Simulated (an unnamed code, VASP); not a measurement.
## Si2Ni in two plane-wave programs

Aim: how closely do two programs agree when they are given the same cell, functional and k mesh? The cell is taken from a series of runs on this material, whose earlier steps may have relaxed, scaled, displaced or heated it; both programs get it as it stands.

Method: plane waves, with VASP 6.6.1 beside it; PBEsol, in the unnamed code.

### 1. Starting point

Symmetry: Immm, No. 71, orthorhombic system. Conventional cell: a = 3.735 Å, b = 3.802 Å, c = 5.477 Å, α = 90.00°, β = 90.00°, γ = 90.00°. Nearest to Si lie 4 Ni at 2.32 to 2.34 Å. Nearest to Ni lie 8 Si at 2.32 to 2.34 Å. Farther neighbours are not listed.

### 2. The unnamed code: zone-centre phonons, PBEsol

The unnamed code runs on its PAW soft_1 files.

Second derivatives magnify differences that forces hide, and they need a tight electronic threshold.

Input file input.yaml:

```yaml
crystal:
  lattice:
    - [-0.0239245475, 2.6648223757, 2.738348871]
    - [2.6648223757, -0.0239245475, 2.738348871]
    - [2.6408978282, 2.6408978282, 0.0]
  atoms:
    - { symbol: Si, position: [0.2523044096, 0.2523044096, 0.2476955904] }
    - { symbol: Si, position: [0.7476955904, 0.7476955904, 0.7523044096] }
    - { symbol: Ni, position: [0.0, 0.0, 0.0] }
kpoints:
  mp_grid: { grid: [16, 16, 16] }
hamiltonian:
  xc: pbesol
  pseudopotentials: { kind: paw, paw: { folder: soft_1 }, xc_functional: pbe }
scf:
  occupations: { method: methfessel_paxton, width: 0.2 }
output:
  eigenvalues: true
phonons:
  method: dfpt
```

Command:

```
$ dft run input.yaml --threads 4 --pin off --max-ram 10240MiB --backend cpu --events-out ev --progress --plain --runs-dir out
```

Numbers of over 12 decimals in the logs are rounded to 6 here.

Output:

```text
zone centre: on kpoints.mp_grid the ground state, and the responses unless they are solved on pairs of k-points, stand on 1098 of the mesh's 4096 k-points, reduced under 2 symmetry operations, with k and −k counted as one. Each operation leaves every solved displacement unchanged or reverses it
Engine: dft, aarch64-unknown-linux-gnu
Pseudopotentials: kind: paw
Pseudopotential: Si, paw, valence charge 4, recommended cutoff 420 eV (normal), soft_1/Si.paw
Pseudopotential: Ni, paw, valence charge 18, recommended cutoff 420 eV (normal), soft_1/Ni.paw
Functional definition: PBEsol
  exchange = pbesol_x
  correlation = pbesol_c
Crystal: 3 atoms, lattice volume = 38.888 Å³
Basis set: ecut = 420 eV, 753 PW (Γ), exchange–correlation on 54×54×54 points (8 copies of the dense FFT grid, shifted against one another)
Bands: 17, of which v1, the nominal top of the filled ones, is band 13 counted from 1 (12 counted from 0)
Symmetry: 8 space group operations
k-points: 1098 of 4096 (irreducible under 2 space group operations, time reversal used)
Non-local potential: Si, projectors of the file, l = 0: 2, l = 1: 2, l = 2: 1
Non-local potential: Ni, projectors of the file, l = 0: 3, l = 1: 2, l = 2: 3, l = 3: 1
PAW form: soft (Blöchl's): semilocal exchange-correlation on the pseudo side does not see the compensation charge
PAW frozen core: Si, regenerated for the run's functional, and the local potential with it (the file was generated under x = pbe(κ = 0.804, μ = 0.219515), c = pbe(β = 0.066725))
PAW frozen core: Ni, regenerated for the run's functional, and the local potential with it (the file was generated under x = pbe(κ = 0.804, μ = 0.219515), c = pbe(β = 0.066725))
PAW one-centre angular grid: Si, 110 points (default); XC on 64 Gauss nodes
PAW one-centre angular grid: Ni, 590 points (default); XC on 64 Gauss nodes
Initial density: superposition of atomic densities (chi_scale 0.1, normalization cell, long waves kept (reshape's long-wave potential 0.00 eV rms))
Initial wavefunctions: pseudopotential atomic-orbital guess
Functional: x = pbesol(κ = 0.804, μ = 0.123457), c = pbesol(β = 0.046)
SCF iter   1: F=—  HF=-7050.172449 eV  |F-HF|=—  |Δ(HF+E_count)|=         —  Δρ=8.36e-2  dr2=3.66e0  ethr=3.10e-3  ⟨swp⟩=5.3  Hψ=95072  notcnv=0
preconditioner: auto → Kerker (q_TF=auto, 2.551 Å⁻¹)  [metal: Δε(μ)=0.004 eV  Ē_g=8.939 eV  σ=0.200 eV  W_gap=0.01  n_scr=14 (ndim 8)  ℏωp=25.3 eV  f_vac=0.000  D(μ)=0.74/eV (n_scr^D=0)]
SCF iter   2: F=—  HF=-7049.666533 eV  |F-HF|=—  |Δ(HF+E_count)|=   5.06e-1  S|Δr|=    0.00e0  Δρ=3.94e-2  dr2=1.07e0  ethr=3.10e-3  ⟨swp⟩=2.1  Hψ=31899  notcnv=0  defer=17
SCF iter   3: F=—  HF=-7049.353640 eV  |F-HF|=—  |Δ(HF+E_count)|=   3.13e-1  S|Δr|=    0.00e0  Δρ=2.35e-2  dr2=2.25e-1  ethr=3.10e-3  ⟨swp⟩=2.8  Hψ=35874  notcnv=0  defer=17
SCF iter   4: F=—  HF=-7049.319002 eV  |F-HF|=—  |Δ(HF+E_count)|=   3.46e-2  S|Δr|=    0.00e0  Δρ=9.47e-3  dr2=2.62e-2  ethr=8.66e-4  ⟨swp⟩=2.0  Hψ=31074  notcnv=0  defer=16
SCF iter   5: F=—  HF=-7049.318683 eV  |F-HF|=—  |Δ(HF+E_count)|=   3.19e-4  S|Δr|=    0.00e0  Δρ=4.43e-3  dr2=7.06e-3  ethr=1.01e-4  ⟨swp⟩=2.1  Hψ=27236  notcnv=0  defer=13
SCF iter   6: F=—  HF=-7049.318328 eV  |F-HF|=—  |Δ(HF+E_count)|=   3.56e-4  S|Δr|=    0.00e0  Δρ=2.16e-3  dr2=1.77e-3  ethr=2.72e-5  ⟨swp⟩=1.0  Hψ=18653  notcnv=0  defer=13
SCF iter   7: F=—  HF=-7049.318176 eV  |F-HF|=—  |Δ(HF+E_count)|=   1.51e-4  S|Δr|=    0.00e0  Δρ=2.86e-4  dr2=3.67e-5  ethr=6.80e-6  ⟨swp⟩=1.0  Hψ=18854  notcnv=0  defer=13
SCF iter   8: F=—  HF=-7049.318181 eV  |F-HF|=—  |Δ(HF+E_count)|=   4.18e-6  S|Δr|=    0.00e0  Δρ=2.62e-5  dr2=3.27e-7  ethr=1.41e-7  ⟨swp⟩=2.4  Hψ=27083  notcnv=0  defer=13
SCF iter   9: F=—  HF=-7049.318194 eV  |F-HF|=—  |Δ(HF+E_count)|=   1.36e-5  S|Δr|=    0.00e0  Δρ=5.11e-6  dr2=7.61e-9  ethr=1.26e-9  ⟨swp⟩=2.0  Hψ=28101  notcnv=0  defer=13
SCF iter  10: F=—  HF=-7049.318194 eV  |F-HF|=—  |Δ(HF+E_count)|=  7.35e-10  S|Δr|=    0.00e0  Δρ=8.25e-7  dr2=1.22e-10  ethr=2.93e-11  ⟨swp⟩=2.5  Hψ=31044  notcnv=0  defer=13
SCF iter  11: F=—  HF=-7049.318194 eV  |F-HF|=—  |Δ(HF+E_count)|=  5.73e-11  S|Δr|=    0.00e0  Δρ=1.85e-7  dr2=1.44e-11  ethr=1.00e-12  ⟨swp⟩=6.2  Hψ=90523  notcnv=0
SCF iter  12: F=-7049.318194 eV  HF=-7049.318194 eV  |F-HF|=2.73e-12  |Δ(HF+E_count)|=  9.09e-13  S|Δr|=    0.00e0  Δρ=4.94e-8  dr2=7.48e-13  ethr=1.00e-12  ⟨swp⟩=5.1  Hψ=76633  notcnv=0
SCF 1 converged in 12 iterations: F = -7049.318194 eV  dr2 = 7.48e-13
  greatest PAW one-centre occupation: 1.000 electrons in one spin orbital (limit 2), on the Ni atom at site 2 (counted from 0), in its partial waves of l = 1
DFPT response loops at Γ: preconditioner auto → Kerker (q_TF=auto, 2.551 Å⁻¹) (partly filled bands, converged f_vac=0.000); β = 1.00, the filter's whole step (`scf.mixing.beta` (0.50) is not read by the response loops under this deck's `scf.mixing.preconditioner`; to damp them name `kerker` or `kerker_dos`, under which they read `scf.mixing.beta`, and type it under 1.00, their step now; both keys bind the ground state too); Broyden in place of MSR1
SCF converged after 12 iterations
Stability not checked: this state was not tested for a lower state beside it, because cold or Methfessel-Paxton smearing, or corrected tetrahedra, fill the levels in a way that the test cannot read (fill_not_monotonic; see scf.lower_state_search)
Free energy (F): -7049.318194 eV
Harris-Foulkes:  -7049.318194 eV  (|F-HF|=2.73e-12)
Internal energy: -7049.318446 eV  (E = F + TS)
E sigma→0 (E₀):  -7049.318257 eV
Entropy (-TS):   0.000252 eV (0.084 meV/atom)
Fermi energy:    13.390935 eV
--- Per-component energies (eV) ---
  E_band       = -342.268783
  E_kinetic    = 430.533830
  E_local      = -4185.826275  (includes V_loc(G=0)·N_el)
  E_nonlocal   = -75.376971
  E_hartree    = 2165.217674
  E_xc         = -228.752696
  E_vxc        = -247.367662  (∫ρ·V_xc dr)
  E_paw        = -2614.221237  (= ΣΔE_a)
  E_vpaw       = -594.668042  (= ΣTr[D̂ρ^β])
  E_aug_tail   = 0.000934  (compensation charges beyond the density's cutoff)
  E_ewald      = -2541.154117
  E_core_change = 0.260411  (= ΣΔE_core)
  E_smearing   = 0.000252  (= −TS)
  E_closure    = 0.000000  (closes the sum)
  Σ components = -7049.318194   (vs F -7049.318194, Δ=0.00e0)
--- Band table (eV; the first three rows and the last of 1098) ---
  k-point 0: bands = [... 9 lower, 9.8213, 13.2044, 14.9251, 15.1054, 15.3520, 15.3896, 15.5044, 15.8618]
  k-point 1: bands = [... 9 lower, 9.8085, 13.1663, 14.2770, 14.5953, 14.8790, 15.8620, 15.9616, 16.6572]
  k-point 2: bands = [... 9 lower, 9.7755, 12.6138, 13.8986, 14.1146, 14.3485, 16.2321, 16.3139, 17.3574]
  k-point 1097: bands = [... 9 lower, 9.6524, 9.6783, 9.7837, 10.2078, 13.1171, 14.8139, 21.0910, 21.8483]
--- Phonons (Γ-DFPT): 4 representative perturbations + reference, on 1098 of 4096 k-points (Σ response iterations 17) ---
  k mesh reduced under 2 symmetry operations, with k and −k counted as one. Each operation leaves every solved displacement unchanged or reverses it
  ASR residual: 1.087e-4 → 0.000e0 eV/Å²; symmetrization residual: 9.417e-7 eV/Å²
  ASR residual per site (eV/Å²): 5.77e-6 5.77e-6 1.09e-4
  Γ frequencies (cm⁻¹): 0.00 0.00 0.00 305.93 317.18 317.89 319.95 339.76 350.98
  non-analytic LO–TO correction: not included (Born effective charges unavailable; polar crystals: no LO–TO splitting at Γ)
```

It took 89 s on 4 threads of Arm Neoverse V2, shared host; peak memory 2.3 GiB.

Reading the cycles: dr2 is the Hartree energy of the density residual (eV), the measure of convergence; HF is the Harris–Foulkes estimate of the energy, which meets the free energy F at convergence.

[end of part 1 of 2]

[Lines on the potential files, build, host, timing and source positions are cut from VASP's logs without a mark.]

[Logs are printed without paths, hosts, clocks, repeated set-up lines and the standing remarks that a program may print on its own settings, such as how far it seeks lower states.]

[Hosts, paths, dates, database ids (printed as entryN), source tags and the programs' standing remarks are cut or masked in the printed files.]

[VASP runs that did not converge can be left out without a line of their own.]
